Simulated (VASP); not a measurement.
# La2BrClO2 (P4mm) in VASP: single point with PBEsol

Aim: the single point of La2BrClO2 with PBEsol.

Everything below comes from runs of VASP 6.6.1. Logs are shortened: lines on timing, memory, paths and dates and some standing lists are left out, and cuts for length are marked.

### Step 1. The crystal as given

The structure is tetragonal, space group P4mm (No. 99). The conventional cell has a = 4.143 Å, b = 4.143 Å, c = 7.305 Å, α = 90.00°, β = 90.00°, γ = 90.00°. La (site symmetry 4mm) is surrounded by 4 O at 2.39 Å. La (site symmetry 4mm) is surrounded by 4 O at 2.40 Å. Br (site symmetry 4mm) is surrounded by 5 La at 3.30 to 3.36 Å and 4 O at 3.43 Å and 4 Cl at 3.53 Å. Cl (site symmetry 4mm) has 5 La at 3.24 to 3.50 Å and 4 O at 3.33 Å and 4 Br at 3.53 Å as nearest neighbours. O (site symmetry 2mm) is surrounded by 4 La at 2.39 to 2.40 Å.

The cell comes from a database or a generator and needn't be the stable form of this composition.

### Step 2. Single point, PBEsol

File INCAR:

```
SYSTEM = La2BrClO2
ALGO = Normal ; EDIFF = 1E-6
ENCUT = 520 ; GGA = PS
ISIF = 2 ; ISMEAR = 0
LASPH = .True. ; LCHARG = .False.
LREAL = .False. ; LWAVE = .False.
NBANDS = 33 ; NELM = 60
PREC = Accurate ; SIGMA = 0.01
```

File KPOINTS:

```
k-points
0
Gamma
  4 4 3
  0 0 0
```

File POSCAR:

```
La2BrClO2
1.0
    4.1430790000      0.0000000000      0.0000000000
    0.0000000000      4.1430790000      0.0000000000
    0.0000000000      0.0000000000      7.3054380000
La Br Cl O
2 1 1 2
Direct
    0.0000000000      0.0000000000      0.1619940000
    0.5000000000      0.5000000000      0.8304820000
    0.5000000000      0.5000000000      0.3709520000
    0.0000000000      0.0000000000      0.6413860000
    0.5000000000      0.0000000000      0.9975930000
    0.0000000000      0.5000000000      0.9975930000
```

Potentials or basis: VASP PAW PBE potentials, release 64 (La, Br, Cl, O).

Run with:

```
cat potpaw_PBE.64/La/POTCAR potpaw_PBE.64/Br/POTCAR potpaw_PBE.64/Cl/POTCAR potpaw_PBE.64/O/POTCAR > POTCAR
mpirun -np 1 vasp_std > vasp.out
```

OUTCAR:

```text
SYSTEM = La2BrClO2
   EDIFF = 1E-6
   ENCUT = 520
   GGA = PS
   ISIF = 2
   ISMEAR = 0
   LASPH = .True.
   LREAL = .False.
   NELM = 60
   PREC = Accurate

 ion  position               nearest neighbor table
   1  0.000  0.000  0.162-   5 2.39   6 2.39   6 2.39   5 2.39
   2  0.500  0.500  0.830-   5 2.40   6 2.40   5 2.40   6 2.40
   3  0.500  0.500  0.371-
   4  0.000  0.000  0.641-
   5  0.500  0.000  0.998-   1 2.39   1 2.39   2 2.40   2 2.40
   6  0.000  0.500  0.998-   1 2.39   1 2.39   2 2.40   2 2.40

  LATTYP: Found a simple tetragonal cell.
 ALAT       =     4.1430790000
 C/A-ratio  =     1.7632871591

  Lattice vectors:

 A1 = (   4.1430790000,   0.0000000000,   0.0000000000)
 A2 = (   0.0000000000,   4.1430790000,   0.0000000000)
 A3 = (   0.0000000000,   0.0000000000,   7.3054380000)

Analysis of symmetry for initial positions (statically):
=====================================================================
 Subroutine PRICEL returns:
 Original cell was already a primitive cell.

 Routine SETGRP: Setting up the symmetry group for a
 simple tetragonal supercell.

 Subroutine GETGRP returns: Found  8 space group operations
 (whereof  8 operations were pure point group operations)
 out of a pool of 16 trial point group operations.

The static configuration has the point symmetry C_4v.

Analysis of symmetry for dynamics (positions and initial velocities):
=====================================================================
 Subroutine PRICEL returns:
 Original cell was already a primitive cell.

 Routine SETGRP: Setting up the symmetry group for a
 simple tetragonal supercell.

 Subroutine GETGRP returns: Found  8 space group operations
 (whereof  8 operations were pure point group operations)
 out of a pool of 16 trial point group operations.

The dynamic configuration has the point symmetry C_4v.

 Subroutine INISYM returns: Found  8 space group operations
 (whereof  8 operations are pure point group operations),
 and found     1 'primitive' translations

----------------------------------------------------------------------------------------

                                     Primitive cell

  volume of cell :     125.3986

  direct lattice vectors                    reciprocal lattice vectors
     4.143079000  0.000000000  0.000000000     0.241366385  0.000000000  0.000000000
     0.000000000  4.143079000  0.000000000     0.000000000  0.241366385  0.000000000
     0.000000000  0.000000000  7.305438000     0.000000000  0.000000000  0.136884332

  length of vectors
     4.143079000  4.143079000  7.305438000     0.241366385  0.241366385  0.136884332

  position of ions in fractional coordinates (direct lattice)
     0.000000000  0.000000000  0.161994000
     0.500000000  0.500000000  0.830482000
     0.500000000  0.500000000  0.370952000
     0.000000000  0.000000000  0.641386000
     0.500000000  0.000000000  0.997593000
     0.000000000  0.500000000  0.997593000

  ion indices of the primitive-cell ions
   primitive index   ion index
                 1           1
                 2           2
                 3           3
                 4           4
                 5           5
                 6           6

----------------------------------------------------------------------------------------

 KPOINTS: k-points

Automatic generation of k-mesh.
 Grid dimensions read from file:
 generate k-points for:    4    4    3

 Generating k-lattice:

  Cartesian coordinates                     Fractional coordinates (reciprocal lattice)
     0.060341596  0.000000000  0.000000000     0.250000000  0.000000000  0.000000000
     0.000000000  0.060341596  0.000000000     0.000000000  0.250000000  0.000000000
     0.000000000  0.000000000  0.045628111     0.000000000  0.000000000  0.333333333

  Length of vectors
     0.060341596  0.060341596  0.045628111

  Shift w.r.t. Gamma in fractional coordinates (k-lattice)
     0.000000000  0.000000000  0.000000000

 Subroutine IBZKPT returns following result:
 ===========================================

 Found     12 irreducible k-points:

 Following reciprocal coordinates:
            Coordinates               Weight
  0.000000  0.000000  0.000000      1.000000
  0.250000  0.000000  0.000000      4.000000
  0.500000  0.000000  0.000000      2.000000
  0.250000  0.250000  0.000000      4.000000
  0.500000  0.250000  0.000000      4.000000
  0.500000  0.500000  0.000000      1.000000
  0.000000  0.000000  0.333333      2.000000
  0.250000  0.000000  0.333333      8.000000
  0.500000  0.000000  0.333333      4.000000
  0.250000  0.250000  0.333333      8.000000
  0.500000  0.250000  0.333333      8.000000
  0.500000  0.500000  0.333333      2.000000
   k-points           NKPTS =     12   k-points in BZ     NKDIM =     12   number of bands    NBANDS=     33
   number of dos      NEDOS =    301   number of ions     NIONS =      6
   total plane-waves  NPLWV =  55296
   dimension x,y,z NGX =    32 NGY =   32 NGZ =   54
   dimension x,y,z NGXF=    64 NGYF=   64 NGZF=  108
   ions per type =               2   1   1   2
   NGX,Y,Z   is equivalent  to a cutoff of  12.84, 12.84, 12.29 a.u.
   NGXF,Y,Z  is equivalent  to a cutoff of  25.68, 25.68, 24.58 a.u.
 SYSTEM =  La2BrClO2
   PREC   = accura    normal or accurate (medium, high low for compatibility)
   ISTART =      0    job   : 0-new  1-cont  2-samecut
   ICHARG =      2    charge: 1-file 2-atom 10-const
   ISPIN  =      1    spin polarized calculation?
   LNONCOLLINEAR =      F non collinear calculations
   LSORBIT =      F    spin-orbit coupling
   LASPH  =      T    aspherical Exc in radial PAW
   ENCUT  =  520.0 eV  38.22 Ry    6.18 a.u.   7.70  7.70 13.58*2*pi/ulx,y,z
   NELM   =     60;   NELMIN=  2; NELMDL= -5     # of ELM steps
   EDIFF  = 0.1E-05   stopping-criterion for ELM
   LREAL  =      F    real-space projection
   EDIFFG = 0.1E-04   stopping-criterion for IOM
   NSW    =      0    number of steps for IOM
   IBRION =     -1    ionic relax: 0-MD 1-quasi-New 2-CG
   NFREE  =      0    steps in history (QN), initial steepest desc. (CG)
   ISIF   =      2    stress and relaxation
   ISYM   =      2    0-nonsym 1-usesym 2-fastsym
   POTIM  = 0.5000    time-step for ionic-motion
   TEBEG  =    0.0;   TEEND  =   0.0 temperature during run
   PSTRESS=    0.0 pullay stress
   NELECT =      48.0000    total number of electrons
   NUPDOWN=      -1.0000    fix difference up-down
   EMIN   =  10.00;   EMAX   =-10.00  energy-range for DOS
   EFERMI =   0.00;   METHOD = LEGACY
   ISMEAR =     0;   SIGMA  =   0.01  broadening in eV -4-tet -1-fermi 0-gaus
   EFERMI_NEDOS =   21; number of points for ismear=-14 and -15
   IALGO  =     38    algorithm
   IMIX   =      4    mixing-type and parameters
     AMIX     =   0.40;   BMIX     =  1.00
     AMIX_MAG =   1.60;   BMIX_MAG =  1.00
  volume/ion in A,a.u.               =      20.90       141.04
  Fermi-wavevector in a.u.,A,eV,Ry     =   1.188660  2.246242 19.223846  1.412913
  Thomas-Fermi vector in A             =   2.324785
   LORBIT       =      0    0 simple, 1 ext, 2 COOP (PROOUT), +10 PAW based schemes
   GGA     = PS    functional components
   LHFCALC =     F    Hartree Fock is set to
   AEXX    =    0.0000 exact exchange contribution
   IVDW    =     0    specifies the selected vdW correction
   LEPSILON=     F    determine dielectric tensor
   LRPA    =     F    only Hartree local field effects (RPA)
 non-spin polarized calculation
 Gauss-broadening in eV      SIGMA  =   0.01
  energy-cutoff  :      520.00
  volume of cell :      125.40
 maximum number of plane-waves:      3395
 NGX is ok and might be reduce to    32
   NGX = 15   NGY = 15   NGZ = 27

 number of electron      48.0000014 magnetization

 Free energy of the ion-electron system (eV)
  ---------------------------------------------------
  ext. energy  EPLUGINS =         0.00000000
  ---------------------------------------------------
  free energy    TOTEN  =       -43.64536737 eV

  energy without entropy =      -43.64536737  energy(sigma->0) =      -43.64536737

 E-fermi :   4.2313     XC(G=0): -10.0347

 val. band max:        4.1821618482   @ k =   0.0000   0.0000   0.0000
 cond. band min:       8.0260936391   @ k =   0.0000   0.0000   0.0000
 fundamental gap:      3.8439317909
 Fermi energy:         4.2313480078

 k-point     1 :       0.0000    0.0000    0.0000
  band No.  band energies     occupation
      1     -25.9091      2.00000
      2     -25.7141      2.00000
      3     -12.6606      2.00000
      4     -11.3544      2.00000
      5      -9.7636      2.00000
      6      -9.7636      2.00000
[... 25 lines left out ...]
     32       9.1358      0.00000
     33       9.1702      0.00000

 k-point     2 :       0.2500    0.0000    0.0000
  band No.  band energies     occupation
      1     -25.8638      2.00000
      2     -25.7215      2.00000
      3     -12.7429      2.00000
      4     -12.0873      2.00000
      5      -9.9783      2.00000
      6      -9.6754      2.00000
[... 25 lines left out ...]
     32       9.1143      0.00000
     33       9.1704      0.00000

 k-point     3 :       0.5000    0.0000    0.0000
  band No.  band energies     occupation
      1     -25.7958      2.00000
      2     -25.7513      2.00000
      3     -12.7280      2.00000
      4     -12.7018      2.00000
      5      -9.7654      2.00000
      6      -9.6961      2.00000
[... 25 lines left out ...]
     32       9.1885      0.00000
     33       9.2089      0.00000

 k-point     4 :       0.2500    0.2500    0.0000
  band No.  band energies     occupation
      1     -25.8267      2.00000
      2     -25.7206      2.00000
      3     -12.8522      2.00000
      4     -12.4488      2.00000
      5     -10.0442      2.00000
      6      -9.9373      2.00000
[... 25 lines left out ...]
     32       9.1613      0.00000
     33       9.1830      0.00000

 k-point     5 :       0.5000    0.2500    0.0000
  band No.  band energies     occupation
      1     -25.7771      2.00000
      2     -25.7319      2.00000
      3     -12.8869      2.00000
      4     -12.8740      2.00000
      5      -9.7424      2.00000
      6      -9.7374      2.00000
[... 25 lines left out ...]
     32       9.1705      0.00000
     33       9.2314      0.00000

 k-point     6 :       0.5000    0.5000    0.0000
  band No.  band energies     occupation
      1     -25.7583      2.00000
      2     -25.7123      2.00000
      3     -13.0544      2.00000
      4     -13.0544      2.00000
      5      -9.7331      2.00000
      6      -9.6730      2.00000
[... 25 lines left out ...]
     32       9.1943      0.00000
     33       9.2401      0.00000

 k-point     7 :       0.0000    0.0000    0.3333
  band No.  band energies     occupation
      1     -25.9084      2.00000
      2     -25.7148      2.00000
      3     -12.6535      2.00000
      4     -11.3545      2.00000
      5      -9.9793      2.00000
      6      -9.7610      2.00000
[... 25 lines left out ...]
     32       9.1552      0.00000
     33       9.1904      0.00000

 k-point     8 :       0.2500    0.0000    0.3333
  band No.  band energies     occupation
      1     -25.8633      2.00000
      2     -25.7220      2.00000
      3     -12.7458      2.00000
      4     -12.0924      2.00000
      5      -9.9378      2.00000
      6      -9.6735      2.00000
[... 25 lines left out ...]
     32       9.1297      0.00000
     33       9.2019      0.00000

 k-point     9 :       0.5000    0.0000    0.3333
  band No.  band energies     occupation
      1     -25.7958      2.00000
      2     -25.7513      2.00000
      3     -12.7380      2.00000
      4     -12.7086      2.00000
      5      -9.5939      2.00000
      6      -9.5707      2.00000
[... 25 lines left out ...]
     32       9.1664      0.00000
     33       9.1973      0.00000

 k-point    10 :       0.2500    0.2500    0.3333
  band No.  band energies     occupation
      1     -25.8264      2.00000
      2     -25.7209      2.00000
      3     -12.8567      2.00000
      4     -12.4482      2.00000
      5     -10.2075      2.00000
      6      -9.7111      2.00000
[... 25 lines left out ...]
     32       9.1736      0.00000
     33       9.1955      0.00000

 k-point    11 :       0.5000    0.2500    0.3333
  band No.  band energies     occupation
      1     -25.7771      2.00000
      2     -25.7319      2.00000
      3     -12.8904      2.00000
      4     -12.8762      2.00000
      5      -9.8356      2.00000
      6      -9.8057      2.00000
[... 25 lines left out ...]
     32       9.1930      0.00000
     33       9.2385      0.00000

 k-point    12 :       0.5000    0.5000    0.3333
  band No.  band energies     occupation
      1     -25.7583      2.00000
      2     -25.7123      2.00000
      3     -13.0537      2.00000
      4     -13.0537      2.00000
      5      -9.7875      2.00000
      6      -9.7198      2.00000
[... 25 lines left out ...]
     32       9.1931      0.00000
     33       9.2071      0.00000

------------------------ aborting loop because EDIFF is reached ----------------------------------------

  FORCE on cell =-STRESS in cart. coord.  units (eV):
  Direction    XX          YY          ZZ          XY          YZ          ZX
  --------------------------------------------------------------------------------------
  -------------------------------------------------------------------------------------
  Total       -3.1710136     -3.1710136     -2.7730463      0.0000000      0.0000000      0.0000000
  in kB      -40.5150146    -40.5150146    -35.4303149      0.0000000      0.0000000      0.0000000
  external PRESSURE =     -38.8201147 kB  Pullay stress =       0.0000000 kB

 VOLUME and BASIS-vectors are now :
 -----------------------------------------------------------------------------
  energy-cutoff  :      520.00
  volume of cell :      125.40
      direct lattice vectors                 reciprocal lattice vectors
     4.143079000  0.000000000  0.000000000     0.241366385  0.000000000  0.000000000
     0.000000000  4.143079000  0.000000000     0.000000000  0.241366385  0.000000000
     0.000000000  0.000000000  7.305438000     0.000000000  0.000000000  0.136884332

 POSITION                                       TOTAL-FORCE (eV/Angst)
 -----------------------------------------------------------------------------------
      0.00000      0.00000      1.18344         0.000000     -0.000000     -0.344390
      2.07154      2.07154      6.06703         0.000000      0.000000      0.256621
      2.07154      2.07154      2.70997         0.000000      0.000000     -0.043062
      0.00000      0.00000      4.68561         0.000000     -0.000000      0.139885
      2.07154      0.00000      7.28785         0.000000     -0.000000     -0.004527
      0.00000      2.07154      7.28785         0.000000     -0.000000     -0.004527
 -----------------------------------------------------------------------------------
    total drift:                                0.000000     -0.000000     -0.000419

  FREE ENERGIE OF THE ION-ELECTRON SYSTEM (eV)
  ---------------------------------------------------
  free  energy   TOTEN  =       -43.6453673675 eV

  energy  without entropy=      -43.6453673675  energy(sigma->0) =      -43.64536737
```

Run time: 62 s. Hardware: 1 thread of Intel Xeon Platinum 8259CL at 2.50GHz (Skylake/Cascade Lake), shared host; peak memory 0.26 GiB.

What came out:

```yaml
Free_energy: -43.6454 eV
Pressure: -3.9 GPa
Largest_force: 0.344 eV/Å
Band_gap_on_the_k_mesh: 3.84 eV, direct
```

Forces on the atoms (eV/Å):
```
La   0.000  0.000 -0.344
La   0.000  0.000  0.257
Br   0.000  0.000 -0.043
Cl   0.000  0.000  0.140
O    0.000  0.000 -0.005
O    0.000  0.000 -0.005
```

Levels at points of the mesh, in eV from the valence-band top:
| k point | band 22 | band 23 | band 24 | band 25 | band 26 | band 27 |
| --- | --- | --- | --- | --- | --- | --- |
| (0.00, 0.00, 0.00) | -0.29 | 0.00 | 0.00 | 3.84 | 4.57 | 4.64 |
| (0.50, 0.00, 0.00) | -0.96 | -0.60 | -0.55 | 4.56 | 4.60 | 4.73 |
| (0.50, 0.50, 0.00) | -0.95 | -0.57 | -0.57 | 4.72 | 4.72 | 4.80 |

Caveat: the PAW data sets were made with another functional, which shifts forces and pressure a little; spin-orbit coupling is left out, which moves the levels of the heavy elements; an odd mesh through Γ misses points on the zone boundary, where band edges often lie.
